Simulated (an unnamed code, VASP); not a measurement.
# SnTe in two plane-wave programs

One calculation is typed for both programs; each brings its own data sets. How far apart do they land? Of the first pair: The cell is taken from a series of runs on this material, whose earlier steps may have relaxed, scaled, displaced or heated it; both programs get it as it stands.

Method: plane waves, with VASP 6.6.1 beside it; PBEsol, in the unnamed code.

### 1. The starting structure

It takes space group F-43m (No. 216, cubic). Conventional cell: a = 7.083 Å, b = 7.083 Å, c = 7.083 Å, α = 90.00°, β = 90.00°, γ = 90.00°. Sn has 4 Te at 3.07 Å nearest. Nearest to Te lie 4 Sn at 3.07 Å. Farther neighbours and most contacts between anions are not listed.

### 2. VASP: zone-centre phonons, PBEsol

Second derivatives magnify differences that forces hide, and they need a tight electronic threshold.

Lines of VASP's logs that name or quote its potential files are left out.

The input, INCAR:

```
SYSTEM = SnTe
PREC = Accurate
ENCUT = 500
EDIFF = 1E-08
NELM = 120
ISMEAR = 1
SIGMA = 0.2
LREAL = .FALSE.
ALGO = Normal
GGA = PS
NBANDS = 16
LORBIT = 11
LWAVE = .FALSE.
LCHARG = .FALSE.
ISIF = 2
IBRION = 8
LASPH = .TRUE.
GGA_COMPAT = .FALSE.
KPAR = 2
```

The input, POSCAR:

```
SnTe
1.0
    0.0000000000      3.5416960247      3.5416960247
    3.5416960247      0.0000000000      3.5416960247
    3.5416960247      3.5416960247      0.0000000000
Sn Te
1 1
Direct
    0.0000000000      0.0000000000      0.0000000000
    0.7500000000      0.7500000000      0.7500000000
```

The input, KPOINTS:

```
Automatic mesh
0
Gamma
12 12 12
0 0 0
```

PAW data sets: Sn_d and Te (PBE family, release 64).

Command:

```
$ mpirun -np 2 vasp_std
```

Numbers of over 12 decimals in the logs are rounded to 6 here.

What it wrote:

```text
[banner, memory and clock lines left out]
running    2 mpi-ranks, on    1 nodes
 distrk:  each k-point on    1 cores,    2 groups
 distr:  one band on    1 cores,    1 groups

 POSCAR found type information on POSCAR SnTe
 POSCAR found :  2 types and       2 ions
|                                                                             |
|               ----> ADVICE to this user running VASP <----                  |
|                                                                             |
|     You enforced a specific xc type in the INCAR file but a different       |
|     [... a line on the potential file left out ...]
|     I HOPE YOU KNOW WHAT YOU ARE DOING!                                     |
|                                                                             |

 LDA part: xc-table for (Slater+PW92), standard interpolation
 POSCAR, INCAR and KPOINTS ok, starting setup
 FFT: planning ... GRIDC
 FFT: planning ... GRID_SOFT
 FFT: planning ... GRID
 WAVECAR not read
 entering main loop
       N       E                     dE             d eps       ncg     rms          rms(c)
DAV:   1     0.120150094322E+03    0.12015E+03   -0.92530E+03  2304   0.123E+03
DAV:   2     0.286113966699E+01   -0.11729E+03   -0.11515E+03  2568   0.311E+02
DAV:   3    -0.744405091838E+01   -0.10305E+02   -0.10247E+02  2872   0.884E+01
DAV:   4    -0.774019419078E+01   -0.29614E+00   -0.29610E+00  2800   0.165E+01
DAV:   5    -0.775328320938E+01   -0.13089E-01   -0.13089E-01  3384   0.310E+00    0.518E+00
DAV:   6    -0.763080775864E+01    0.12248E+00   -0.30153E-01  2944   0.304E+00    0.339E+00
DAV:   7    -0.762436118315E+01    0.64466E-02   -0.73780E-02  2616   0.113E+00    0.105E+00
DAV:   8    -0.762402208200E+01    0.33910E-03   -0.97001E-03  2800   0.685E-01    0.234E-01
DAV:   9    -0.762438983355E+01   -0.36775E-03   -0.19238E-03  2848   0.290E-01    0.496E-02
DAV:  10    -0.762445368903E+01   -0.63855E-04   -0.33217E-04  2992   0.116E-01    0.364E-02
DAV:  11    -0.762455034721E+01   -0.96658E-04   -0.19943E-04  2632   0.673E-02    0.434E-02
DAV:  12    -0.762454826112E+01    0.20861E-05   -0.85291E-06  2888   0.163E-02    0.183E-02
DAV:  13    -0.762454876390E+01   -0.50279E-06   -0.32979E-06  2704   0.866E-03    0.525E-03
DAV:  14    -0.762454886560E+01   -0.10170E-06   -0.21279E-07  2936   0.397E-03    0.561E-03
DAV:  15    -0.762454892587E+01   -0.60264E-07   -0.24972E-08  2648   0.797E-04    0.414E-03
DAV:  16    -0.762454900793E+01   -0.82063E-07   -0.15943E-08  2232   0.830E-04    0.185E-04
DAV:  17    -0.762454900613E+01    0.18049E-08   -0.11213E-09  1480   0.228E-04
   1 F= -.76245490E+01 E0= -.76248668E+01  d E =0.953258E-03
 Linear response reoptimize wavefunctions to high precision
DAV:   1    -0.762454900164E+01    0.44865E-08   -0.26255E-10  1904   0.180E-04
DAV:   2    -0.762454900161E+01    0.31378E-10   -0.75888E-11  1296   0.733E-05
 Linear response DOF=           2
 Linear response progress:
  Degree of freedom:   1/  2
       N       E                     dE             d eps       ncg     rms          rms(c)
RMM:   1    -0.217589136768E+00   -0.21759E+00    0.29413E-01 10756   0.106E+01
RMM:   2    -0.222535655930E+00   -0.49465E-02   -0.15209E-02 16229   0.934E-01    0.611E-02
RMM:   3    -0.222553721472E+00   -0.18066E-04   -0.13445E-03 17730   0.272E-01    0.277E-02
RMM:   4    -0.222419044544E+00    0.13468E-03   -0.10029E-04 17844   0.786E-02    0.123E-02
RMM:   5    -0.222406329201E+00    0.12715E-04   -0.68012E-06 17583   0.247E-02    0.555E-03
RMM:   6    -0.222406367820E+00   -0.38619E-07    0.38248E-08 17028   0.890E-03    0.117E-03
RMM:   7    -0.222414078959E+00   -0.77111E-05    0.13503E-06 17680   0.312E-03    0.317E-04
RMM:   8    -0.222412472426E+00    0.16065E-05    0.74318E-07 18108   0.120E-03    0.135E-04
RMM:   9    -0.222411698480E+00    0.77395E-06    0.28787E-07 18147   0.491E-04    0.212E-05
RMM:  10    -0.222411760513E+00   -0.62033E-07    0.25239E-07 19395   0.190E-04    0.117E-05
RMM:  11    -0.222411950460E+00   -0.18995E-06    0.17587E-07 19075   0.878E-05    0.270E-06
RMM:  12    -0.222411953195E+00   -0.27352E-08    0.81786E-08 18891   0.487E-05    0.181E-06
 first order change of Fermi-energy   0.21163E-03
 force on displaced ion       1 direction 1 :  -2.666  -0.000  -0.000
 Linear response progress:
  Degree of freedom:   2/  2
       N       E                     dE             d eps       ncg     rms          rms(c)
RMM:   1    -0.502936897660E-01   -0.50294E-01    0.65605E-02 18381   0.964E-01
RMM:   2    -0.500262293292E-01    0.26746E-03   -0.28807E-03 15740   0.279E-01    0.555E-02
RMM:   3    -0.501346165428E-01   -0.10839E-03   -0.19513E-04 17511   0.789E-02    0.293E-02
RMM:   4    -0.502536581338E-01   -0.11904E-03   -0.35907E-05 17374   0.350E-02    0.619E-03
RMM:   5    -0.502611584396E-01   -0.75003E-05   -0.37908E-06 17744   0.861E-03    0.225E-03
RMM:   6    -0.502551261103E-01    0.60323E-05   -0.21402E-07 17341   0.246E-03    0.637E-04
RMM:   7    -0.502541984988E-01    0.92761E-06    0.11738E-09 17547   0.780E-04    0.274E-04
RMM:   8    -0.502541535861E-01    0.44913E-07   -0.19242E-08 16981   0.439E-04    0.655E-05
RMM:   9    -0.502540067394E-01    0.14685E-06    0.54022E-09 18162   0.126E-04    0.366E-05
RMM:  10    -0.502541423606E-01   -0.13562E-06   -0.14342E-07 17688   0.551E-05    0.101E-05
RMM:  11    -0.502541696400E-01   -0.27279E-07   -0.45722E-08 19299   0.208E-05    0.533E-06
RMM:  12    -0.502541677703E-01    0.18697E-08   -0.18506E-08 17539   0.115E-05    0.104E-06
 first order change of Fermi-energy  -0.15549E-03
 force on displaced ion       2 direction 1 :  -2.677   0.000   0.000
 Linear response finished
```

OUTCAR, selected parts (step 2):

```text
ion  position               nearest neighbor table
   1  0.000  0.000  0.000-   2 3.07   2 3.07   2 3.07   2 3.07
   2  0.750  0.750  0.750-   1 3.07   1 3.07   1 3.07   1 3.07

  LATTYP: Found a face centered cubic cell.
 ALAT       =     7.0833920494

 Subroutine GETGRP returns: Found 24 space group operations
 (whereof 24 operations were pure point group operations)

The static configuration has the point symmetry T_d .

 Found     72 irreducible k-points:

   k-points           NKPTS =     72   k-points in BZ     NKDIM =     72   number of bands    NBANDS=     16

   dimension x,y,z NGX =    40 NGY =   40 NGZ =   40
   dimension x,y,z NGXF=    80 NGYF=   80 NGZF=   80

   ENCUT  =  500.0 eV  36.75 Ry    6.06 a.u.   9.13  9.13  9.13*2*pi/ulx,y,z

   NELECT =      20.0000    total number of electrons

 k-points in reciprocal lattice and weights: Automatic mesh
   0.00000000  0.00000000  0.00000000       0.001
   0.08333333  0.00000000  0.00000000       0.005
   0.16666667  0.00000000  0.00000000       0.005
   0.25000000  0.00000000  0.00000000       0.005
   0.33333333  0.00000000  0.00000000       0.005
   0.41666667  0.00000000  0.00000000       0.005
   0.50000000  0.00000000  0.00000000       0.002
   0.08333333  0.08333333  0.00000000       0.003
   0.16666667  0.08333333  0.00000000       0.014
[...]
-0.33333333  0.50000000  0.16666667       0.007
  -0.25000000  0.50000000  0.25000000       0.003

 average (electrostatic) potential at core
       1-103.5880       2 -90.6694

  Total        0.0039819      0.0039819      0.0039819      0.0000000      0.0000000     -0.0000000
  in kB        0.0718025      0.0718025      0.0718025      0.0000000      0.0000000     -0.0000000
  external PRESSURE =       0.0718025 kB  Pullay stress =       0.0000000 kB

  energy-cutoff  :      500.00
  volume of cell :       88.85
      direct lattice vectors                 reciprocal lattice vectors
     0.000000000  3.541696025  3.541696025    -0.141175300  0.141175300  0.141175300
     3.541696025  0.000000000  3.541696025     0.141175300 -0.141175300  0.141175300
     3.541696025  3.541696025  0.000000000     0.141175300  0.141175300 -0.141175300

 POSITION                                       TOTAL-FORCE (eV/Angst)
 -----------------------------------------------------------------------------------
      0.00000      0.00000      0.00000        -0.000000     -0.000000     -0.000000
      5.31254      5.31254      5.31254         0.000000      0.000000      0.000000
 -----------------------------------------------------------------------------------
    total drift:                                0.000000      0.000000      0.000000

 Eigenvectors and eigenvalues of the dynamical matrix
 ----------------------------------------------------

   1 f  =    3.258374 THz    20.472965 2PiTHz  108.687642 cm-1    13.475544 meV
             X         Y         Z           dx          dy          dz
      0.000000  0.000000  0.000000     0.719003   -0.000000    0.000000
      5.312544  5.312544  5.312544    -0.695007    0.000000    0.000000

   2 f  =    3.258374 THz    20.472965 2PiTHz  108.687642 cm-1    13.475544 meV
             X         Y         Z           dx          dy          dz
      0.000000  0.000000  0.000000    -0.000000   -0.719003   -0.000000
      5.312544  5.312544  5.312544     0.000000    0.695007    0.000000

   3 f  =    3.258374 THz    20.472965 2PiTHz  108.687642 cm-1    13.475544 meV
             X         Y         Z           dx          dy          dz
      0.000000  0.000000  0.000000     0.000000   -0.000000    0.719003
      5.312544  5.312544  5.312544    -0.000000    0.000000   -0.695007

   4 f/i=    0.003523 THz     0.022135 2PiTHz    0.117512 cm-1     0.014570 meV
             X         Y         Z           dx          dy          dz
      0.000000  0.000000  0.000000     0.667323    0.064256   -0.183263
      5.312544  5.312544  5.312544     0.690364    0.066474   -0.189591

   5 f/i=    0.003523 THz     0.022135 2PiTHz    0.117512 cm-1     0.014570 meV
             X         Y         Z           dx          dy          dz
      0.000000  0.000000  0.000000    -0.192970    0.145650   -0.651600
      5.312544  5.312544  5.312544    -0.199632    0.150679   -0.674098

   6 f/i=    0.003523 THz     0.022135 2PiTHz    0.117512 cm-1     0.014570 meV
             X         Y         Z           dx          dy          dz
      0.000000  0.000000  0.000000     0.021837   -0.676529   -0.157690
      5.312544  5.312544  5.312544     0.022591   -0.699888   -0.163134

 ELASTIC MODULI CONTR FROM IONIC RELAXATION (kBar)
 Direction    XX          YY          ZZ          XY          YZ          ZX
 --------------------------------------------------------------------------------
 XX          -0.0000     -0.0000     -0.0000     -0.0000      0.0000     -0.0000
 YY          -0.0000     -0.0000     -0.0000     -0.0000     -0.0000     -0.0000
 ZZ          -0.0000     -0.0000     -0.0000      0.0000     -0.0000     -0.0000
 XY          -0.0000     -0.0000      0.0000   -148.5403      0.0000      0.0000
 YZ           0.0000     -0.0000     -0.0000      0.0000   -148.5403     -0.0000
 ZX          -0.0000     -0.0000     -0.0000      0.0000     -0.0000   -148.5403
 --------------------------------------------------------------------------------
```

The PAW data sets were made with PBE, which is usual practice but a small mismatch for other functionals.

### 3. The unnamed code: zone-centre phonons, PBEsol

The unnamed code runs on its PAW soft_1 files.

The same cell, functional, mesh and smearing now go to the unnamed code, which takes its cutoff from its data sets.

The input, input.yaml:

```yaml
crystal:
  lattice:
    - [0.0, 3.5416960247, 3.5416960247]
    - [3.5416960247, 0.0, 3.5416960247]
    - [3.5416960247, 3.5416960247, 0.0]
  atoms:
    - { symbol: Sn, position: [0.0, 0.0, 0.0] }
    - { symbol: Te, position: [0.75, 0.75, 0.75] }
kpoints:
  mp_grid: { grid: [12, 12, 12] }
hamiltonian:
  xc: pbesol
  pseudopotentials: { kind: paw, paw: { folder: soft_1 }, xc_functional: pbe }
scf:
  occupations: { method: methfessel_paxton, width: 0.2 }
output:
  eigenvalues: true
phonons:
  method: dfpt
```

Command:

```
$ dft run input.yaml --threads 4 --pin off --max-ram 10240MiB --backend cpu --events-out ev --progress --plain --runs-dir out
```

What it wrote:

```text
zone centre: on kpoints.mp_grid the ground state, and the responses unless they are solved on pairs of k-points, stand on 163 of the mesh's 1728 k-points, reduced under 8 symmetry operations, with k and −k counted as one. Each operation leaves every solved displacement unchanged or reverses it
Engine: dft, x86_64-unknown-linux-gnu
Pseudopotentials: kind: paw
Pseudopotential: Sn, paw, valence charge 14, recommended cutoff 420 eV (normal), soft_1/Sn.paw
Pseudopotential: Te, paw, valence charge 16, recommended cutoff 420 eV (normal), soft_1/Te.paw
Functional definition: PBEsol
  exchange = pbesol_x
  correlation = pbesol_c
Crystal: 2 atoms, lattice volume = 88.851 Å³
Basis set: ecut = 420 eV, 1807 PW (Γ), exchange–correlation on 72×72×72 points (8 copies of the dense FFT grid, shifted against one another)
Bands: 19, of which v1, the nominal top of the filled ones, is band 15 counted from 1 (14 counted from 0)
Symmetry: 24 space group operations
k-points: 163 of 1728 (irreducible under 8 space group operations, time reversal used)
Non-local potential: Sn, projectors of the file, l = 0: 2, l = 1: 2, l = 2: 2, l = 3: 1
Non-local potential: Te, projectors of the file, l = 0: 2, l = 1: 2, l = 2: 2, l = 3: 1
PAW form: soft (Blöchl's): semilocal exchange-correlation on the pseudo side does not see the compensation charge
PAW frozen core: Sn, regenerated for the run's functional, and the local potential with it (the file was generated under x = pbe(κ = 0.804, μ = 0.219515), c = pbe(β = 0.066725))
PAW frozen core: Te, regenerated for the run's functional, and the local potential with it (the file was generated under x = pbe(κ = 0.804, μ = 0.219515), c = pbe(β = 0.066725))
PAW one-centre angular grid: Sn, 590 points (default); XC on 64 Gauss nodes
PAW one-centre angular grid: Te, 590 points (default); XC on 64 Gauss nodes
Initial density: superposition of atomic densities (chi_scale 0.1, normalization cell, long waves kept (reshape's long-wave potential 0.00 eV rms))
Initial wavefunctions: pseudopotential atomic-orbital guess
Functional: x = pbesol(κ = 0.804, μ = 0.123457), c = pbesol(β = 0.046)
SCF iter   1: F=—  HF=-12851.340328 eV  |F-HF|=—  |Δ(HF+E_count)|=         —  Δρ=1.17e-2  dr2=2.21e-1  ethr=3.10e-3  ⟨swp⟩=6.8  Hψ=16614  notcnv=0
preconditioner: auto → Kerker (q_TF=auto, 2.277 Å⁻¹)  [metal: Δε(μ)=0.160 eV  Ē_g=8.044 eV  σ=0.200 eV  W_gap=0.49  n_scr=14 (ndim 8)  ℏωp=12.5 eV  f_vac=0.139  D(μ)=0.20/eV (n_scr^D=0)]
SCF iter   2: F=—  HF=-12851.312497 eV  |F-HF|=—  |Δ(HF+E_count)|=   2.78e-2  S|Δr|=    0.00e0  Δρ=7.86e-3  dr2=1.07e-1  ethr=7.36e-4  ⟨swp⟩=1.0  Hψ=4401  notcnv=0
SCF iter   3: F=—  HF=-12851.288907 eV  |F-HF|=—  |Δ(HF+E_count)|=   2.36e-2  S|Δr|=    0.00e0  Δρ=1.68e-3  dr2=5.69e-3  ethr=3.57e-4  ⟨swp⟩=2.0  Hψ=3430  notcnv=0
SCF iter   4: F=—  HF=-12851.291608 eV  |F-HF|=—  |Δ(HF+E_count)|=   2.70e-3  S|Δr|=    0.00e0  Δρ=9.44e-4  dr2=1.56e-3  ethr=1.90e-5  ⟨swp⟩=2.0  Hψ=4730  notcnv=0
SCF iter   5: F=—  HF=-12851.292505 eV  |F-HF|=—  |Δ(HF+E_count)|=   8.97e-4  S|Δr|=    0.00e0  Δρ=4.10e-4  dr2=4.08e-4  ethr=5.19e-6  ⟨swp⟩=2.0  Hψ=4608  notcnv=0
SCF iter   6: F=—  HF=-12851.293198 eV  |F-HF|=—  |Δ(HF+E_count)|=   6.93e-4  S|Δr|=    0.00e0  Δρ=1.49e-4  dr2=2.56e-5  ethr=1.36e-6  ⟨swp⟩=2.0  Hψ=3952  notcnv=0
SCF iter   7: F=—  HF=-12851.293286 eV  |F-HF|=—  |Δ(HF+E_count)|=   8.73e-5  S|Δr|=    0.00e0  Δρ=3.29e-5  dr2=1.79e-6  ethr=8.53e-8  ⟨swp⟩=2.0  Hψ=4775  notcnv=0
SCF iter   8: F=—  HF=-12851.293288 eV  |F-HF|=—  |Δ(HF+E_count)|=   2.17e-6  S|Δr|=    0.00e0  Δρ=1.38e-5  dr2=4.47e-7  ethr=5.97e-9  ⟨swp⟩=3.0  Hψ=5712  notcnv=0
SCF iter   9: F=—  HF=-12851.293289 eV  |F-HF|=—  |Δ(HF+E_count)|=   1.12e-6  S|Δr|=    0.00e0  Δρ=6.52e-6  dr2=1.01e-7  ethr=1.49e-9  ⟨swp⟩=2.4  Hψ=4632  notcnv=0
SCF iter  10: F=—  HF=-12851.293289 eV  |F-HF|=—  |Δ(HF+E_count)|=   8.19e-8  S|Δr|=    0.00e0  Δρ=2.93e-6  dr2=1.34e-8  ethr=3.35e-10  ⟨swp⟩=2.5  Hψ=5131  notcnv=0
SCF iter  11: F=—  HF=-12851.293289 eV  |F-HF|=—  |Δ(HF+E_count)|=   3.45e-8  S|Δr|=    0.00e0  Δρ=7.39e-7  dr2=5.46e-10  ethr=4.47e-11  ⟨swp⟩=2.0  Hψ=3981  notcnv=0
SCF iter  12: F=—  HF=-12851.293289 eV  |F-HF|=—  |Δ(HF+E_count)|=   3.01e-9  S|Δr|=    0.00e0  Δρ=1.40e-7  dr2=1.50e-11  ethr=1.82e-12  ⟨swp⟩=2.1  Hψ=4393  notcnv=0
SCF iter  13: F=-12851.293289 eV  HF=-12851.293289 eV  |F-HF|=7.28e-12  |Δ(HF+E_count)|=  9.46e-11  S|Δr|=    0.00e0  Δρ=3.51e-8  dr2=9.20e-13  ethr=1.00e-12  ⟨swp⟩=8.1  Hψ=16575  notcnv=0
SCF 1 converged in 13 iterations: F = -12851.293289 eV  dr2 = 9.20e-13
  greatest PAW one-centre occupation: 0.998 electrons in one spin orbital (limit 2), on the Te atom at site 1 (counted from 0), in its partial waves of l = 2
DFPT response loops at Γ: preconditioner auto → none (partly filled bands, converged f_vac=0.182); β = 0.50; Broyden in place of MSR1
SCF converged after 13 iterations
Stability not checked: this state was not tested for a lower state beside it, because cold or Methfessel-Paxton smearing, or corrected tetrahedra, fill the levels in a way that the test cannot read (fill_not_monotonic; see scf.lower_state_search)
Free energy (F): -12851.293289 eV
Harris-Foulkes:  -12851.293289 eV  (|F-HF|=7.28e-12)
Internal energy: -12851.294295 eV  (E = F + TS)
E sigma→0 (E₀):  -12851.293541 eV
Entropy (-TS):   0.001006 eV (0.503 meV/atom)
Fermi energy:    5.502435 eV
--- Per-component energies (eV) ---
  E_band       = -470.804285
  E_kinetic    = 338.232066
  E_local      = -3475.636064  (includes V_loc(G=0)·N_el)
  E_nonlocal   = 215.512176
  E_hartree    = 1674.454670
  E_xc         = -245.267321
  E_vxc        = -180.741757  (∫ρ·V_xc dr)
  E_paw        = -8887.655921  (= ΣΔE_a)
  E_vpaw       = -717.080414  (= ΣTr[D̂ρ^β])
  E_aug_tail   = 0.000374  (compensation charges beyond the density's cutoff)
  E_ewald      = -2471.593926
  E_core_change = 0.659651  (= ΣΔE_core)
  E_smearing   = 0.001006  (= −TS)
  E_closure    = 0.000000  (closes the sum)
  Σ components = -12851.293289   (vs F -12851.293289, Δ=0.00e0)
--- Band table (eV; the first three rows and the last of 163) ---
  k-point 0: bands = [... 11 lower, 0.4236, 3.4150, 3.4150, 3.4150, 6.4332, 6.4332, 6.4332, 9.4417]
  k-point 1: bands = [... 11 lower, 0.2390, 3.3644, 3.3644, 3.4805, 6.4767, 6.5163, 6.5163, 9.6924]
  k-point 2: bands = [... 11 lower, -0.2078, 3.2384, 3.2384, 3.5609, 6.7137, 6.7236, 6.7236, 10.2786]
  k-point 162: bands = [... 11 lower, -2.0572, 1.8257, 1.9215, 5.5871, 6.8575, 7.6497, 8.5970, 10.8416]
--- Phonons (Γ-DFPT): 2 representative perturbations + reference, on 163 of 1728 k-points (Σ response iterations 6) ---
  k mesh reduced under 8 symmetry operations, with k and −k counted as one. Each operation leaves every solved displacement unchanged or reverses it
  ASR residual: 4.879e-5 → 0.000e0 eV/Å²; symmetrization residual: 2.582e-5 eV/Å²
  ASR residual per site (eV/Å²): 4.88e-5 2.51e-5
  Γ frequencies (cm⁻¹): 0.00 0.00 0.00 108.38 108.38 108.38
  non-analytic LO–TO correction: not included (Born effective charges unavailable; polar crystals: no LO–TO splitting at Γ)
```

Wall time 21 s (4 threads of Intel Xeon 6975P-C (Granite Rapids), shared host); peak memory 1.1 GiB.

### 4. Side by side

Known differences besides the potentials themselves: the data sets hold 30 valence electrons in the unnamed code (on its PAW soft_1 files) and 20 in VASP; the cutoff is 420 eV in the unnamed code and 500 eV in VASP; the unnamed code makes its cores anew for this functional, VASP keeps those of its PBE data sets. Total energies have different zeros and are not compared.

The two programs side by side:

```tsv
quantity	unnamed code	VASP	difference
optical mode 1 to 3 (cm⁻¹)	108.4	108.7	-0.28 %
```

Modes are paired by rising frequency, not by their patterns, so a pair may set unlike modes beside each other; they are those without the splitting of longitudinal modes.

(Continued in part 2 of 2.)

[Lines on the potential files, build, host, timing and source positions are cut from VASP's logs without a mark.]

[Logs are printed without paths, hosts, clocks, repeated set-up lines and the standing remarks that a program may print on its own settings, such as how far it seeks lower states.]

[Hosts, paths, dates, database ids (printed as entryN), source tags and the programs' standing remarks are cut or masked in the printed files.]

[VASP runs that did not converge can be left out without a line of their own.]
